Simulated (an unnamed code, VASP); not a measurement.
# Cross-check of Ta24O37 (amorphous TaO1.54) between VASP and the unnamed code

Wanted: the spread between two codes on one cell, functional and k mesh. Of the first pair: The structure shown is the start of the unnamed-code relaxation below; VASP solves that cell, so the two are compared at the walk's first step.

Calculated with the unnamed code; plane waves, with VASP 6.6.1 beside it; PBE.

### 1. Set-up

The cell holds 61 atoms: 24 Ta and 37 O. Its edges and angles: a = 9.451 Å, b = 9.451 Å, c = 9.451 Å, α = 90.0°, β = 90.0°, γ = 90.0°. 61 atoms (24 Ta, 37 O) packed at random and pushed apart as soft spheres at 9.71 g/cm^3; MD (Langevin at fixed volume unless said) with the MACE-MP-0b2 small potential (Batatia et al., arXiv:2401.00096), steps of 2 fs: 0.7 ps at 3200 K, 3200 to 1920 K in 0.7 ps, 1920 to 300 K in 2 ps; then atoms relaxed.

### 2. The unnamed code: relaxation, PBE

The unnamed code runs on its default PAW (the set named soft_2) files.

The two programs are compared at the cell with which this relaxation starts, whose forces are those of its first step.

input.yaml reads:

```yaml
crystal:
  lattice:
    - [9.45062, 0.0, 0.0]
    - [0.0, 9.45062, 0.0]
    - [0.0, 0.0, 9.45062]
  atoms:
    - { symbol: Ta, position: [0.48358, 0.15211, 0.51795] }
    - { symbol: Ta, position: [0.47898, 0.51466, 0.05485] }
    - { symbol: Ta, position: [0.64482, 0.37608, 0.42398] }
    - { symbol: Ta, position: [0.12218, 0.23049, 0.78781] }
    - { symbol: Ta, position: [0.23513, 0.9259, 0.64441] }
    - { symbol: Ta, position: [0.89174, 0.31194, 0.97344] }
    - { symbol: Ta, position: [0.08811, 0.87961, 0.21769] }
    - { symbol: Ta, position: [0.148, 0.26898, 0.07421] }
    - { symbol: Ta, position: [0.99224, 0.91378, 0.79925] }
    - { symbol: Ta, position: [0.47362, 0.8043, 0.76834] }
    - { symbol: Ta, position: [0.52586, 0.17782, 0.92272] }
    - { symbol: Ta, position: [0.21244, 0.61327, 0.21769] }
    - { symbol: Ta, position: [0.00832, 0.80158, 0.48735] }
    - { symbol: Ta, position: [0.40631, 0.84688, 0.35798] }
    - { symbol: Ta, position: [0.9524, 0.55627, 0.33059] }
    - { symbol: Ta, position: [0.82232, 0.56972, 0.72914] }
    - { symbol: Ta, position: [0.22002, 0.67643, 0.80295] }
    - { symbol: Ta, position: [0.68303, 0.69808, 0.18179] }
    - { symbol: Ta, position: [0.55073, 0.17377, 0.22175] }
    - { symbol: Ta, position: [0.29366, 0.5138, 0.55118] }
    - { symbol: Ta, position: [0.82721, 0.15493, 0.35843] }
    - { symbol: Ta, position: [0.77283, 0.21554, 0.65102] }
    - { symbol: Ta, position: [0.96681, 0.66872, 0.05041] }
    - { symbol: Ta, position: [0.23819, 0.9692, 0.946] }
    - { symbol: O, position: [0.59918, 0.82365, 0.31648] }
    - { symbol: O, position: [0.83649, 0.51047, 0.94439] }
    - { symbol: O, position: [0.58003, 0.14255, 0.70316] }
    - { symbol: O, position: [0.15318, 0.48016, 0.38979] }
    - { symbol: O, position: [0.17607, 0.07512, 0.13406] }
    - { symbol: O, position: [0.77915, 0.7816, 0.03124] }
    - { symbol: O, position: [0.46575, 0.96988, 0.89718] }
    - { symbol: O, position: [0.71003, 0.05602, 0.21717] }
    - { symbol: O, position: [0.52159, 0.38255, 0.9089] }
    - { symbol: O, position: [0.43082, 0.36069, 0.51132] }
    - { symbol: O, position: [0.03245, 0.88662, 0.009] }
    - { symbol: O, position: [0.40888, 0.65726, 0.92041] }
    - { symbol: O, position: [0.29966, 0.82731, 0.16927] }
    - { symbol: O, position: [0.2912, 0.43719, 0.10455] }
    - { symbol: O, position: [0.67392, 0.69294, 0.75688] }
    - { symbol: O, position: [0.45868, 0.90698, 0.56918] }
    - { symbol: O, position: [0.4207, 0.6265, 0.66053] }
    - { symbol: O, position: [0.17146, 0.70197, 0.59588] }
    - { symbol: O, position: [0.93383, 0.35416, 0.74216] }
    - { symbol: O, position: [0.99598, 0.68471, 0.82137] }
    - { symbol: O, position: [0.93715, 0.22431, 0.1519] }
    - { symbol: O, position: [0.2754, 0.13319, 0.63553] }
    - { symbol: O, position: [0.7398, 0.19547, 0.89317] }
    - { symbol: O, position: [0.19599, 0.90771, 0.42108] }
    - { symbol: O, position: [0.41033, 0.06306, 0.32868] }
    - { symbol: O, position: [0.70614, 0.42451, 0.62804] }
    - { symbol: O, position: [0.54538, 0.38304, 0.22174] }
    - { symbol: O, position: [0.20473, 0.42902, 0.71254] }
    - { symbol: O, position: [0.0401, 0.47654, 0.13104] }
    - { symbol: O, position: [0.3583, 0.64813, 0.38407] }
    - { symbol: O, position: [0.30032, 0.19035, 0.91686] }
    - { symbol: O, position: [0.95658, 0.10697, 0.71975] }
    - { symbol: O, position: [0.93728, 0.95538, 0.35559] }
    - { symbol: O, position: [0.91379, 0.60249, 0.54648] }
    - { symbol: O, position: [0.86734, 0.35316, 0.37787] }
    - { symbol: O, position: [0.73325, 0.5657, 0.32877] }
    - { symbol: O, position: [0.87375, 0.86273, 0.62898] }
kpoints:
  mp_grid: { grid: [1, 1, 1] }
hamiltonian:
  xc: pbe
scf:
  occupations: { method: fermi_dirac, width: 0.1 }
output:
  forces: true
relax:
  f_tol: 0.04
  max_steps: 250
  cell: {}
```

Started as:

```sh
$ dft run input.yaml --threads 4 --pin off --max-ram 8192MiB --backend cpu --events-out ev --progress --plain --runs-dir out
```

Numbers of over 12 decimals in the logs are rounded to 6 here.

The program printed:

```text
Engine: dft, aarch64-unknown-linux-gnu
Pseudopotentials: kind: paw
Pseudopotential: Ta, paw, valence charge 13, recommended cutoff 420 eV (normal), Ta.paw
Pseudopotential: O, paw, valence charge 6, recommended cutoff 420 eV (normal), O.paw
Functional definition: PBE
  parameter kappa = 0.804
  parameter beta = 0.066725
  exchange = pbe_x(kappa = kappa, mu = beta*pi^2/3)
  correlation = pbe_c(beta = beta)
Crystal: 61 atoms, lattice volume = 844.075 Å³
Basis set: ecut = 420 eV, 16519 PW (Γ), exchange–correlation on 128×128×128 points (8 copies of the dense FFT grid, shifted against one another)
Bands: 328, of which v1, the nominal top of the filled ones, is band 267 counted from 1 (266 counted from 0)
Symmetry: 1 space group operations
Space group: P1 (ITA 1), of the structure as read, at distance tolerance 9.5e-5 Å
k-points: 1
Non-local potential: Ta, projectors of the file, l = 0: 3, l = 1: 2, l = 2: 2, l = 3: 1
Non-local potential: O, projectors of the file, l = 0: 2, l = 1: 2, l = 2: 1
PAW form: soft (Blöchl's): semilocal exchange-correlation on the pseudo side does not see the compensation charge
PAW one-centre angular grid: Ta, 590 points (default); XC on 64 Gauss nodes
PAW one-centre angular grid: O, 110 points (default); XC on 64 Gauss nodes
Initial density: superposition of atomic densities (neutral atoms: chi_scale 0, normalization atom), corrected by the library's trained network
Initial wavefunctions: pseudopotential atomic-orbital guess
Functional: x = pbe(κ = 0.804, μ = 0.219515), c = pbe(β = 0.066725)
SCF iter   1: F=—  HF=-259402.431846 eV  |F-HF|=—  |Δ(HF+E_count)|=         —  Δρ=1.35e-2  dr2=3.75e0  ethr=1.77e-3  ⟨swp⟩=7.0  Hψ=1258  notcnv=0  defer=2
preconditioner: auto → LDOS  [metal: Δε(μ)=0.177 eV  Ē_g=10.318 eV  σ=0.100 eV  W_gap=0.41  n_scr=250 (ndim 8)  ℏωp=23.6 eV  f_vac=0.083  D(μ)=18.82/eV (n_scr^D=122)  β→1.0]
SCF iter   2: F=—  HF=-259402.182002 eV  |F-HF|=—  |Δ(HF+E_count)|=   2.50e-1  Δρ=8.65e-3  dr2=1.83e0  ethr=7.02e-4  ⟨swp⟩=3.0  Hψ=603  notcnv=0  defer=9
SCF iter   3: F=—  HF=-259401.972008 eV  |F-HF|=—  |Δ(HF+E_count)|=   2.10e-1  Δρ=2.63e-3  dr2=1.22e-1  ethr=3.42e-4  ⟨swp⟩=2.0  Hψ=552  notcnv=0  defer=9
SCF iter   4: F=—  HF=-259401.959893 eV  |F-HF|=—  |Δ(HF+E_count)|=   1.21e-2  Δρ=1.11e-3  dr2=1.33e-2  ethr=2.28e-5  ⟨swp⟩=2.0  Hψ=515  notcnv=0  defer=9
SCF iter   5: F=—  HF=-259401.958757 eV  |F-HF|=—  |Δ(HF+E_count)|=   1.14e-3  Δρ=5.51e-4  dr2=2.89e-3  ethr=2.49e-6  ⟨swp⟩=2.0  Hψ=471  notcnv=0  defer=9
SCF iter   6: F=—  HF=-259401.958518 eV  |F-HF|=—  |Δ(HF+E_count)|=   2.38e-4  Δρ=1.72e-4  dr2=3.58e-4  ethr=5.41e-7  ⟨swp⟩=2.0  Hψ=470  notcnv=0  defer=9
SCF iter   7: F=—  HF=-259401.958554 eV  |F-HF|=—  |Δ(HF+E_count)|=   3.52e-5  Δρ=7.61e-5  dr2=7.32e-5  ethr=6.71e-8  ⟨swp⟩=2.0  Hψ=458  notcnv=0  defer=9
SCF iter   8: F=—  HF=-259401.960734 eV  |F-HF|=—  |Δ(HF+E_count)|=   2.18e-3  Δρ=4.12e-5  dr2=1.97e-5  ethr=1.37e-8  ⟨swp⟩=2.0  Hψ=564  notcnv=0  defer=9
SCF iter   9: F=—  HF=-259401.960733 eV  |F-HF|=—  |Δ(HF+E_count)|=   9.61e-7  Δρ=1.92e-5  dr2=4.68e-6  ethr=3.69e-9  ⟨swp⟩=2.0  Hψ=460  notcnv=0  defer=9
SCF iter  10: F=—  HF=-259401.960733 eV  |F-HF|=—  |Δ(HF+E_count)|=   1.15e-7  Δρ=9.47e-6  dr2=1.25e-6  ethr=8.77e-10  ⟨swp⟩=2.0  Hψ=458  notcnv=0  defer=9
SCF iter  11: F=—  HF=-259401.960733 eV  |F-HF|=—  |Δ(HF+E_count)|=   2.71e-8  Δρ=4.46e-6  dr2=2.51e-7  ethr=2.34e-10  ⟨swp⟩=2.0  Hψ=458  notcnv=0  defer=9
SCF iter  12: F=-259401.960733 eV  HF=-259401.960733 eV  |F-HF|=3.85e-8  |Δ(HF+E_count)|=   7.71e-9  Δρ=2.18e-6  dr2=5.52e-8  ethr=1.87e-11  ⟨swp⟩=4.0  Hψ=1010  notcnv=0
SCF 1 converged in 12 iterations: F = -259401.960733 eV  dr2 = 5.52e-8
  greatest PAW one-centre occupation: 0.999 electrons in one spin orbital (limit 2), on the Ta atom at site 17 (counted from 0), in its partial waves of l = 0
relax step   1: F+E_penalty+E_count = -259401.96073275 eV  Δ(F+E_penalty+E_count) = +0.000e0 eV  max|allowed force component| = 2.513e0 eV/Å  Δτ_max = 0.0000 Å  P = +1.148 GPa  Ω = 844.075 Å³  (12 SCF iters, dr2 threshold 1.00e-7 eV, accepted)
Crystal: 61 atoms, lattice volume = 856.535 Å³
Basis set: ecut = 420 eV, 16783 PW (Γ), exchange–correlation on 128×128×128 points (8 copies of the dense FFT grid, shifted against one another)
Initial density: handed on by an earlier stage of this run
Initial wavefunctions: those handed on with the density
iter 1 solved again at ethr=1.29e-3 eV; its pass at ethr=3.10e-3 eV (dr2=6.91e0 eV) is discarded
SCF iter   1: F=—  HF=-259404.629533 eV  |F-HF|=—  |Δ(HF+E_count)|=         —  Δρ=1.86e-2  dr2=6.98e0  ethr=1.29e-3  ⟨swp⟩=1.0  Hψ=1640  notcnv=0
preconditioner: auto → LDOS  [metal: Δε(μ)=0.102 eV  Ē_g=10.357 eV  σ=0.100 eV  W_gap=0.25  n_scr=250 (ndim 8)  ℏωp=23.5 eV  f_vac=0.086  D(μ)=19.54/eV (n_scr^D=122)  β→1.0]
[...]
atom   3  Ta    -0.00368572    -0.00396815     0.00821414
  atom   4  Ta     0.00220545     0.00205729     0.00513127
  atom   5  Ta     0.00191874    -0.01073429    -0.01024995
  atom   6  Ta     0.00562006     0.00785656     0.00924620
  atom   7  Ta     0.00238465    -0.00201558     0.00778194
  atom   8  Ta     0.00222321    -0.00538969     0.00237896
  atom   9  Ta     0.00153406    -0.00634413    -0.00691791
  atom  10  Ta    -0.00385865     0.00867542     0.00357022
  atom  11  Ta    -0.00799247    -0.00816696    -0.00840805
  atom  12  Ta     0.00587401     0.00520440     0.00394574
  atom  13  Ta    -0.00187804    -0.00499844     0.00299793
  atom  14  Ta     0.00362601     0.00292915    -0.02764182
  atom  15  Ta    -0.00447558     0.01107146    -0.00043698
  atom  16  Ta    -0.01011400     0.00091511     0.00497024
  atom  17  Ta     0.00224767     0.00348383     0.00932946
  atom  18  Ta    -0.00376990     0.00080276    -0.00204414
  atom  19  Ta    -0.00926455     0.00514359    -0.01120754
  atom  20  Ta    -0.00916713    -0.00997614     0.00797983
  atom  21  Ta     0.00787622    -0.01603511     0.00199942
  atom  22  Ta    -0.00276609     0.01145173    -0.00639253
  atom  23  Ta    -0.00769227    -0.00230691     0.00366065
  atom  24  Ta    -0.00402570    -0.00290092     0.00395531
  atom  25  O     -0.00652112    -0.00434393     0.00707598
  atom  26  O      0.00896176     0.00822125     0.00263027
[...]
atom  54  O     -0.00058034    -0.00295697     0.00216146
  atom  55  O      0.00230539     0.00451849     0.00421853
  atom  56  O     -0.00046657    -0.00014572     0.00459661
  atom  57  O     -0.00131592     0.00982235    -0.00091016
  atom  58  O     -0.00014360     0.00425437    -0.00070165
  atom  59  O      0.00160954     0.00015904     0.00096449
  atom  60  O     -0.00153000    -0.00642131     0.00387497
  atom  61  O     -0.00278573     0.00422742     0.00456243
  max |Σ_I F_I| component: 9.39e-6 eV/Å
--- Stress (GPa, compression-positive) ---
        0.008185       0.005667       0.023994
        0.005667      -0.033208       0.012925
        0.023994       0.012925      -0.001163
  P = ⅓ Tr σ = -0.0087 GPa (-0.087 kbar)
--- Relaxed structure (55 steps of the walk, 53 accepted, 2 SCFs on fresh bases) ---
  F+E_penalty+E_count = -259408.76612209 eV   max|allowed force component| = 2.764e-2 eV/Å   (the final SCF, on the basis selected at the relaxed cell)
  cell:  # Å, volume = 814.6015 Å³
    - [9.568123, 0.116704, 0.279672]
    - [0.116704, 8.828673, 0.225013]
    - [0.279672, 0.225013, 9.658534]
  atoms:
    - { symbol: Ta, position: [0.511293, 0.135625, 0.516129] }
    - { symbol: Ta, position: [0.491776, 0.447978, 0.00494479] }
    - { symbol: Ta, position: [0.651011, 0.420529, 0.412927] }
    - { symbol: Ta, position: [0.170408, 0.222501, 0.775589] }
    - { symbol: Ta, position: [0.253604, 0.919349, 0.672847] }
    - { symbol: Ta, position: [0.816996, 0.285102, 1.032475] }
    - { symbol: Ta, position: [0.071027, 0.870491, 0.213558] }
    - { symbol: Ta, position: [0.134516, 0.278709, 0.065517] }
    - { symbol: Ta, position: [0.995193, 0.970705, 0.803150] }
    - { symbol: Ta, position: [0.475575, 0.715022, 0.822136] }
    - { symbol: Ta, position: [0.552826, 0.123041, 0.941697] }
    - { symbol: Ta, position: [0.237553, 0.592015, 0.199534] }
    - { symbol: Ta, position: [0.021895, 0.840634, 0.516398] }
    - { symbol: Ta, position: [0.388914, 0.905966, 0.317516] }
    - { symbol: Ta, position: [0.966767, 0.576883, 0.340401] }
    - { symbol: Ta, position: [0.809502, 0.600451, 0.722635] }
    - { symbol: Ta, position: [0.177710, 0.616664, 0.815203] }
    - { symbol: Ta, position: [0.659771, 0.659998, 0.137418] }
    - { symbol: Ta, position: [0.566741, 0.213439, 0.214622] }
    - { symbol: Ta, position: [0.315842, 0.532943, 0.528967] }
    - { symbol: Ta, position: [0.820878, 0.165791, 0.342535] }
    - { symbol: Ta, position: [0.760755, 0.244712, 0.701646] }
    - { symbol: Ta, position: [0.979519, 0.650140, 0.038145] }
    - { symbol: Ta, position: [0.261075, 0.951093, 0.955574] }
    - { symbol: O, position: [0.547389, 0.816374, 0.220267] }
    - { symbol: O, position: [0.812330, 0.494357, 1.081695] }
    - { symbol: O, position: [0.604977, 0.101595, 0.690010] }
    - { symbol: O, position: [0.160996, 0.489180, 0.392711] }
    - { symbol: O, position: [0.182967, 0.074428, 0.129131] }
    - { symbol: O, position: [0.781729, 0.773101, 0.022072] }
    - { symbol: O, position: [0.480913, 0.905952, 0.929859] }
    - { symbol: O, position: [0.647463, 0.047060, 0.363136] }
    - { symbol: O, position: [0.576267, 0.328670, 0.844628] }
    - { symbol: O, position: [0.457068, 0.362012, 0.509311] }
    - { symbol: O, position: [0.033425, 0.888430, 0.00619922] }
    - { symbol: O, position: [0.350589, 0.527343, 0.876178] }
    - { symbol: O, position: [0.277765, 0.818250, 0.153439] }
    - { symbol: O, position: [0.305867, 0.389432, 0.114557] }
    - { symbol: O, position: [0.665458, 0.743046, 0.737317] }
    - { symbol: O, position: [0.439035, 0.911862, 0.508921] }
    - { symbol: O, position: [0.441591, 0.630224, 0.636532] }
    - { symbol: O, position: [0.183197, 0.709485, 0.605063] }
    - { symbol: O, position: [0.832856, 0.408782, 0.828774] }
    - { symbol: O, position: [0.965524, 0.695931, 0.809093] }
    - { symbol: O, position: [0.947056, 0.205807, 0.167055] }
    - { symbol: O, position: [0.314026, 0.133780, 0.629086] }
    - { symbol: O, position: [0.768572, 0.122299, 0.893391] }
    - { symbol: O, position: [0.184005, 0.919619, 0.390355] }
[...]
- { symbol: O, position: [0.355600, 0.664158, 0.359339] }
    - { symbol: O, position: [0.343451, 0.159661, 0.897136] }
    - { symbol: O, position: [0.968070, 0.192695, 0.704513] }
    - { symbol: O, position: [0.934110, 0.969367, 0.356698] }
    - { symbol: O, position: [0.920796, 0.637109, 0.545908] }
    - { symbol: O, position: [0.870665, 0.365384, 0.393722] }
    - { symbol: O, position: [0.749089, 0.609059, 0.323378] }
    - { symbol: O, position: [0.884285, 0.932689, 0.639458] }
```

Elapsed: 7.5 min, on 4 threads of Arm Neoverse V1, shared host; peak memory 1.1 GiB.

In the SCF lines HF is the Harris–Foulkes energy and dr2 the Hartree energy of the density residual, in eV; the loop may stop once dr2 is under the threshold and the program's other checks hold. Hψ counts applications of the Hamiltonian.

(Continued in part 2 of 2.)

[Lines on the potential files, build, host, timing and source positions are cut from VASP's logs without a mark.]

[Logs are printed without paths, hosts, clocks, repeated set-up lines and the standing remarks that a program may print on its own settings, such as how far it seeks lower states.]

[Hosts, paths, dates, database ids (printed as entryN), source tags and the programs' standing remarks are cut or masked in the printed files.]

[VASP runs that did not converge can be left out without a line of their own.]
